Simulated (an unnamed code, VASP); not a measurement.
# AlAs in two plane-wave programs

Aim: how closely do two programs agree when they are given the same cell, functional and k mesh?

Main program and level: unnamed code; plane waves, with VASP 6.6.1 beside it; single point at LDA.

## Step 1: The structure

Symmetry: P6_3mc, No. 186, hexagonal system. Conventional cell: a = 4.002 Å, b = 4.002 Å, c = 6.578 Å, α = 90.00°, β = 90.00°, γ = 120.00°. Nearest to As lie 4 Al at 2.45 to 2.46 Å. Al has 4 As at 2.45 to 2.46 Å nearest. Farther neighbours are not listed.

Structure file:

```cif
data_structure
_symmetry_space_group_name_H-M 'P 1'
_symmetry_Int_Tables_number 1
_cell_length_a 4.0024
_cell_length_b 4.0024
_cell_length_c 6.5778
_cell_angle_alpha 90.000
_cell_angle_beta 90.000
_cell_angle_gamma 120.000
_cell_volume 91.25
loop_
_atom_site_label
_atom_site_type_symbol
_atom_site_fract_x
_atom_site_fract_y
_atom_site_fract_z
_atom_site_occupancy
As1 As 0.66667 0.33333 0.87532 1
As2 As 0.33333 0.66667 0.37532 1
Al3 Al 0.66667 0.33333 0.50068 1
Al4 Al 0.33333 0.66667 0.00068 1
```

## Step 2: VASP: single point, LDA

A single point gives forces, pressure and levels at one fixed geometry, so differences don't come from the geometry; what else differs is listed under the comparison.

Lines of VASP's logs that name or quote its potential files are left out.

Input file INCAR:

```
SYSTEM = AlAs
PREC = Accurate
ENCUT = 400
EDIFF = 1E-07
NELM = 100
ISMEAR = 0
SIGMA = 0.01
LREAL = .FALSE.
ALGO = Normal
GGA = CA
NBANDS = 14
LORBIT = 11
LWAVE = .FALSE.
LCHARG = .FALSE.
KPAR = 2
```

Input file POSCAR:

```
AlAs
1.0
    4.0023940520      0.0000000000      0.0000000000
   -2.0011970260      3.4661749250      0.0000000000
    0.0000000000      0.0000000000      6.5778050000
As Al
2 2
Direct
    0.6666666667      0.3333333333      0.8753170000
    0.3333333333      0.6666666667      0.3753170000
    0.6666666667      0.3333333333      0.5006830000
    0.3333333333      0.6666666667      0.0006830000
```

Input file KPOINTS:

```
Automatic mesh
0
Gamma
7 7 4
0 0 0
```

The projector-augmented-wave data sets are As and Al (PBE family, release 64).

Started as:

```sh
$ mpirun -np 2 vasp_std
```

Numbers of over 12 decimals in the logs are rounded to 6 here.

Log:

```text
[banner, memory and clock lines left out]
running    2 mpi-ranks, on    1 nodes
 distrk:  each k-point on    1 cores,    2 groups
 distr:  one band on    1 cores,    1 groups

 POSCAR found type information on POSCAR AsAl
 POSCAR found :  2 types and       4 ions
|                                                                             |
|               ----> ADVICE to this user running VASP <----                  |
|                                                                             |
|     You enforced a specific xc type in the INCAR file but a different       |
|     [... a line on the potential file left out ...]
|     I HOPE YOU KNOW WHAT YOU ARE DOING!                                     |
|                                                                             |

 LDA part: xc-table for (Slater(with rela. corr.)+CA(PZ))
 , standard interpolation
 POSCAR, INCAR and KPOINTS ok, starting setup
 FFT: planning ... GRIDC
 FFT: planning ... GRID_SOFT
 FFT: planning ... GRID
 WAVECAR not read
 entering main loop
       N       E                     dE             d eps       ncg     rms          rms(c)
DAV:   1     0.340979864611E+02    0.34098E+02   -0.50548E+03   672   0.750E+02
DAV:   2    -0.185872419086E+02   -0.52685E+02   -0.48761E+02   896   0.121E+02
DAV:   3    -0.216195509810E+02   -0.30323E+01   -0.30164E+01   912   0.312E+01
DAV:   4    -0.216547739845E+02   -0.35223E-01   -0.35219E-01   768   0.413E+00
DAV:   5    -0.216554663820E+02   -0.69240E-03   -0.69239E-03   978   0.584E-01    0.445E+00
DAV:   6    -0.211162739596E+02    0.53919E+00   -0.65328E-01   762   0.372E+00    0.251E+00
DAV:   7    -0.209996885852E+02    0.11659E+00   -0.31094E-01   822   0.255E+00    0.860E-01
DAV:   8    -0.209927550152E+02    0.69336E-02   -0.17643E-02   738   0.764E-01    0.101E-01
DAV:   9    -0.209927556019E+02   -0.58667E-06   -0.77198E-04   836   0.178E-01    0.471E-02
DAV:  10    -0.209927875137E+02   -0.31912E-04   -0.50252E-05   826   0.423E-02    0.855E-03
DAV:  11    -0.209927861620E+02    0.13517E-05   -0.83210E-06   822   0.161E-02    0.683E-03
DAV:  12    -0.209927855681E+02    0.59395E-06   -0.18722E-06   828   0.685E-03    0.158E-03
DAV:  13    -0.209927855776E+02   -0.94840E-08   -0.94227E-08   542   0.187E-03
   1 F= -.20992786E+02 E0= -.20992786E+02  d E =-.546823E-25
```

OUTCAR, selected parts (step 2):

```text
ion  position               nearest neighbor table
   1  0.667  0.333  0.875-   4 2.45   4 2.45   4 2.45   3 2.46
   2  0.333  0.667  0.375-   3 2.45   3 2.45   3 2.45   4 2.46
   3  0.667  0.333  0.501-   2 2.45   2 2.45   2 2.45   1 2.46
   4  0.333  0.667  0.001-   1 2.45   1 2.45   1 2.45   2 2.46

  LATTYP: Found a hexagonal cell.
 ALAT       =     4.0023940520
 C/A-ratio  =     1.6434676133

 Subroutine GETGRP returns: Found 12 space group operations
 (whereof  6 operations were pure point group operations)

The static configuration has the point symmetry C_3v.
 The point group associated with its full space group is C_6v.

 Found     24 irreducible k-points:

   k-points           NKPTS =     24   k-points in BZ     NKDIM =     24   number of bands    NBANDS=     14

   dimension x,y,z NGX =    28 NGY =   28 NGZ =   48
   dimension x,y,z NGXF=    56 NGYF=   56 NGZF=   96

   ENCUT  =  400.0 eV  29.40 Ry    5.42 a.u.   6.53  6.53 10.73*2*pi/ulx,y,z

   NELECT =      16.0000    total number of electrons

 k-points in reciprocal lattice and weights: Automatic mesh
   0.00000000  0.00000000  0.00000000       0.005
   0.14285714  0.00000000  0.00000000       0.031
   0.28571429 -0.00000000  0.00000000       0.031
   0.42857143  0.00000000  0.00000000       0.031
   0.14285714  0.14285714  0.00000000       0.031
   0.28571429  0.14285714  0.00000000       0.061
   0.42857143  0.14285714  0.00000000       0.031
   0.28571429  0.28571429  0.00000000       0.031
   0.00000000  0.00000000  0.25000000       0.010
[...]
0.42857143  0.14285714  0.50000000       0.031
   0.28571429  0.28571429  0.50000000       0.031

 average (electrostatic) potential at core
       1 -49.3646       2 -49.3646       3 -75.7781       4 -75.7781

 E-fermi :   3.7854

 k-point     1 :       0.0000    0.0000    0.0000
  band No.  band energies     occupation
    ...
      4       2.7437      2.00000
      5       2.7437      2.00000
      6       3.5916      2.00000
      7       3.7158      2.00000
      8       3.7158      2.00000
      9       5.3886      0.00000
     10       5.5797      0.00000
     11       7.6471      0.00000
     12       7.6471      0.00000
     13       8.0876      0.00000
    ...

 k-point     2 :       0.1429    0.0000    0.0000
  band No.  band energies     occupation
    ...
      4       1.4590      2.00000
      5       2.3177      2.00000
      6       2.4045      2.00000
      7       3.3922      2.00000
      8       3.5325      2.00000
      9       6.2634      0.00000
     10       6.5737      0.00000
     11       7.6470      0.00000
     12       8.0616      0.00000
     13       8.3103      0.00000
    ...

 k-point     3 :       0.2857   -0.0000    0.0000
  band No.  band energies     occupation
    ...
      4      -0.0123      2.00000
      5       0.5300      2.00000
      6       1.8498      2.00000
      7       2.7213      2.00000
      8       3.1272      2.00000
      9       5.8361      0.00000
     10       6.9898      0.00000
     11       7.7425      0.00000
     12       8.4253      0.00000
     13       8.6777      0.00000
    ...

  Total       -0.6062187     -0.6062187     -0.6376741      0.0000000     -0.0000000      0.0000000
  in kB      -10.6436006    -10.6436006    -11.1958742      0.0000000     -0.0000000      0.0000000
  external PRESSURE =     -10.8276918 kB  Pullay stress =       0.0000000 kB

  energy-cutoff  :      400.00
  volume of cell :       91.25
      direct lattice vectors                 reciprocal lattice vectors
     4.002394052  0.000000000  0.000000000     0.249850461  0.144251231  0.000000000
    -2.001197026  3.466174925  0.000000000     0.000000000  0.288502462  0.000000000
     0.000000000  0.000000000  6.577805000     0.000000000  0.000000000  0.152026398

 POSITION                                       TOTAL-FORCE (eV/Angst)
 -----------------------------------------------------------------------------------
      2.00120      1.15539      5.75766         0.000000     -0.000000     -0.005488
     -0.00000      2.31078      2.46876        -0.000000      0.000000     -0.005488
      2.00120      1.15539      3.29340         0.000000     -0.000000      0.005488
     -0.00000      2.31078      0.00449        -0.000000      0.000000      0.005488
 -----------------------------------------------------------------------------------
    total drift:                               -0.000000     -0.000000      0.000436

  FREE ENERGIE OF THE ION-ELECTRON SYSTEM (eV)
  ---------------------------------------------------
  free  energy   TOTEN  =       -20.9927855776 eV

  energy  without entropy=      -20.9927855776  energy(sigma->0) =      -20.99278558

 total charge
# of ion       s       p       d       tot
------------------------------------------
    1        1.205   1.684   0.024   2.913
    2        1.205   1.684   0.024   2.913
    3        0.398   0.366   0.000   0.764
    4        0.398   0.366   0.000   0.764
--------------------------------------------------
tot          3.206   4.100   0.048   7.353

[... 3 further parts left out ...]
```

The PAW data sets were made with PBE, though LDA sets exist; this is a small mismatch.

## Step 3: unnamed code: single point, LDA

The unnamed code runs on its default PAW (the set named soft_2) files.

The same cell, functional (in two slightly different forms), mesh and smearing now go to the unnamed code, which takes its cutoff from its data sets.

Input file input.yaml:

```yaml
crystal:
  lattice:
    - [4.002394052, 0.0, 0.0]
    - [-2.001197026, 3.466174925, 0.0]
    - [0.0, 0.0, 6.577805]
  atoms:
    - { symbol: As, position: [0.6666666667, 0.3333333333, 0.875317] }
    - { symbol: As, position: [0.3333333333, 0.6666666667, 0.375317] }
    - { symbol: Al, position: [0.6666666667, 0.3333333333, 0.500683] }
    - { symbol: Al, position: [0.3333333333, 0.6666666667, 0.000683] }
hamiltonian:
  xc: lda
  pseudopotentials: { kind: paw }
kpoints:
  mp_grid: { grid: [7, 7, 4] }
scf:
  occupations: { method: gaussian, width: 0.01 }
  n_extra_bands: 5
output:
  forces: true
  stress: true
  eigenvalues: true
```

Started as:

```sh
$ dft run input.yaml --threads 2 --pin off --max-ram 4608MiB --backend cpu --events-out ev --progress --plain --runs-dir out
```

Log:

```text
scf.n_extra_bands = 5 over 18 filled bands (N_el = 36.0): the run solves 23 bands
Engine: dft, aarch64-unknown-linux-gnu
Pseudopotentials: kind: paw
Pseudopotential: As, paw, valence charge 15, recommended cutoff 420 eV (normal), As.paw
Pseudopotential: Al, paw, valence charge 3, recommended cutoff 420 eV (normal), Al.paw
Functional definition: SPW92
  exchange = slater_x
  correlation = pw_c
Crystal: 4 atoms, lattice volume = 91.254 Å³
Basis set: ecut = 420 eV, 1785 PW (Γ)
Bands: 23, of which v1, the nominal top of the filled ones, is band 18 counted from 1 (17 counted from 0)
Symmetry: 12 space group operations
Space group: P63mc (ITA 186), of the structure as read, at distance tolerance 4.5e-5 Å
k-points: 24 of 196 (time reversal used)
Non-local potential: As, projectors of the file, l = 0: 2, l = 1: 2, l = 2: 3, l = 3: 1
Non-local potential: Al, projectors of the file, l = 0: 2, l = 1: 2, l = 2: 1
PAW form: soft (Blöchl's): semilocal exchange-correlation on the pseudo side does not see the compensation charge
PAW frozen core: As, regenerated for the run's functional, and the local potential with it (the file was generated under x = pbe(κ = 0.804, μ = 0.219515), c = pbe(β = 0.066725))
PAW frozen core: Al, regenerated for the run's functional, and the local potential with it (the file was generated under x = pbe(κ = 0.804, μ = 0.219515), c = pbe(β = 0.066725))
PAW one-centre angular grid: As, 590 points (default); XC on 64 Gauss nodes
PAW one-centre angular grid: Al, 110 points (default); XC on 64 Gauss nodes
Initial density: superposition of atomic densities (neutral atoms: chi_scale 0, normalization atom), corrected by the library's trained network
Initial wavefunctions: pseudopotential atomic-orbital guess
Functional: x = slater, c = lda
SCF iter   1: F=—  HF=-10574.950443 eV  |F-HF|=—  |Δ(HF+E_count)|=         —  Δρ=3.85e-3  dr2=6.61e-3  ethr=1.77e-3  ⟨swp⟩=6.6  Hψ=2769  notcnv=0
preconditioner: auto → Resta (q_TF=auto, 2.337 Å⁻¹)  ε∞=4.2  [insulator: Δε(μ)=1.659 eV  Ē_g=8.694 eV  σ=0.010 eV  W_gap=1.00  n_scr=22 (ndim 8)  ℏωp=15.5 eV  f_vac=0.018  D(μ)=0.00/eV (n_scr^D=0)  ε∞_Penn≈4.2]
SCF iter   2: F=—  HF=-10574.948522 eV  |F-HF|=—  |Δ(HF+E_count)|=   1.92e-3  Δρ=2.21e-3  dr2=2.33e-3  ethr=1.84e-5  ⟨swp⟩=2.1  Hψ=914  notcnv=0  defer=24
SCF iter   3: F=—  HF=-10574.948282 eV  |F-HF|=—  |Δ(HF+E_count)|=   2.39e-4  Δρ=2.75e-4  dr2=8.14e-5  ethr=6.48e-6  ⟨swp⟩=2.0  Hψ=619  notcnv=0  defer=24
SCF iter   4: F=—  HF=-10574.948282 eV  |F-HF|=—  |Δ(HF+E_count)|=   3.88e-7  Δρ=6.18e-5  dr2=4.06e-6  ethr=2.26e-7  ⟨swp⟩=2.1  Hψ=702  notcnv=0  defer=24
SCF iter   5: F=—  HF=-10574.948283 eV  |F-HF|=—  |Δ(HF+E_count)|=   1.40e-6  Δρ=1.46e-5  dr2=3.07e-7  ethr=1.13e-8  ⟨swp⟩=2.4  Hψ=740  notcnv=0  defer=24
SCF iter   6: F=-10574.948283 eV  HF=-10574.948284 eV  |F-HF|=8.29e-8  |Δ(HF+E_count)|=   1.30e-7  Δρ=6.07e-6  dr2=2.77e-8  ethr=2.78e-10  ⟨swp⟩=7.2  Hψ=2277  notcnv=0
SCF 1 converged in 6 iterations: F = -10574.948283 eV  dr2 = 2.77e-8
  greatest PAW one-centre occupation: 0.999 electrons in one spin orbital (limit 2), on the As atom at site 1 (counted from 0), in its partial waves of l = 2
SCF converged after 6 iterations
Free energy (F): -10574.948283 eV
Harris-Foulkes:  -10574.948284 eV  (|F-HF|=8.29e-8)
Internal energy: -10574.948283 eV  (E = F + TS)
E sigma→0 (E₀):  -10574.948283 eV
Fermi energy:    6.984764 eV
--- Per-component energies (eV) ---
  E_band       = -546.986496
  E_kinetic    = 254.331603
  E_local      = -4258.079390  (includes V_loc(G=0)·N_el)
  E_nonlocal   = -1308.342420
  E_hartree    = 2269.378259
  E_xc         = -236.641164
  E_vxc        = -217.924427  (∫ρ·V_xc dr)
  E_paw        = -4394.893487  (= ΣΔE_a)
  E_vpaw       = 444.259570  (= ΣTr[D̂ρ^β])
  E_aug_tail   = 0.000011  (compensation charges beyond the density's cutoff)
  E_ewald      = -2904.963588
  E_core_change = 4.261893  (= ΣΔE_core)
  E_smearing   = -0.000000  (= −TS)
  E_closure    = -0.000000  (closes the sum)
  Σ components = -10574.948283   (vs F -10574.948283, Δ=0.00e0)
--- Forces (eV/Å), atoms counted from 1 ---
  atom   1  As     0.00000000     0.00000000    -0.00307196
  atom   2  As    -0.00000000    -0.00000000    -0.00307196
  atom   3  Al     0.00000000     0.00000000     0.00307303
  atom   4  Al    -0.00000000    -0.00000000     0.00307303
  max |Σ_I F_I| component: 2.15e-6 eV/Å
--- Stress (GPa, compression-positive) ---
       -1.650104       0.000000       0.000000
       -0.000000      -1.650104       0.000000
        0.000000       0.000000      -1.704779
  P = ⅓ Tr σ = -1.6683 GPa (-16.683 kbar)
--- Band table (eV; the first three rows and the last of 24) ---
  k-point 0: bands = [... 14 lower, 5.1894, 6.0297, 6.1526, 6.1526, 7.8169, 7.9680, 10.1040, 10.1040, ... 1 higher]
  k-point 1: bands = [... 14 lower, 5.3069, 5.3069, 5.9815, 5.9815, 8.0225, 8.9460, 10.2439, 10.2439, ... 1 higher]
  k-point 2: bands = [... 14 lower, 5.6183, 5.6183, 5.6183, 5.6183, 8.5836, 8.5836, 10.6826, 10.6826, ... 1 higher]
  k-point 23: bands = [... 14 lower, 2.9065, 2.9065, 4.7799, 4.7799, 8.8080, 8.8080, 10.7991, 10.7991, ... 1 higher]
```

Elapsed: 3.5 s, on 2 threads of Arm Neoverse N1, shared host; peak memory 0.29 GiB.

The run ends at a pressure of -1.67 GPa, with forces up to 0.0031 eV/Å.

## Step 4: Side by side

Known differences besides the PAW data sets themselves: the two LDA forms differ slightly; the data sets hold 36 valence electrons in the unnamed code (default PAW (the set named soft_2) files) and 16 in VASP; the cutoff is 420 eV in the unnamed code and 400 eV in VASP; the unnamed code makes its cores anew for this functional, VASP keeps those of its PBE data sets. Total energies have different zeros and are not compared.

Compared:

| quantity | unnamed code | VASP | difference |
| --- | --- | --- | --- |
| pressure (GPa) | -1.67 | -1.08 | -0.59 |
| gap on the k mesh (eV) | 1.664 | 1.673 | -0.008 |

At this near-relaxed geometry the largest component of a force difference is 2 meV/Å.

## Step 5: Looking for the cause

An all-electron run, which needs no data sets, serves as referee.

| run | difference in gap on the k mesh (eV) |
| --- | --- |
| as above | -0.0085 |
| unnamed code's all-electron LAPW method | -0.012 |

The further unnamed-code run took 42 s on 2 threads of Arm Neoverse N1, shared host.

## Step 6: Results

| Property | Result |
| --- | --- |
| difference in gap on the k mesh (single point, LDA) | -0.0085 eV |
| difference in pressure (single point, LDA) | -0.59 GPa |

**Reading.** The difference in pressure is -0.59 GPa (single point, LDA), within the 1 GPa picked in this series as the mark of a large difference. For single point, LDA: no further run halves the difference in gap on the k mesh; only the unnamed code's side was varied. The all-electron run, which needs no data set, lies 0.012 eV from VASP and 0.0033 eV from the unnamed code's PAW result, so it sides with the unnamed code. Differences of this kind measure data sets and numerical settings, not the functional's error against experiment.

[Lines on the potential files, build, host, timing and source positions are cut from VASP's logs without a mark.]

[Logs are printed without paths, hosts, clocks, repeated set-up lines and the standing remarks that a program may print on its own settings, such as how far it seeks lower states.]

[Hosts, paths, dates, database ids (printed as entryN), source tags and the programs' standing remarks are cut or masked in the printed files.]
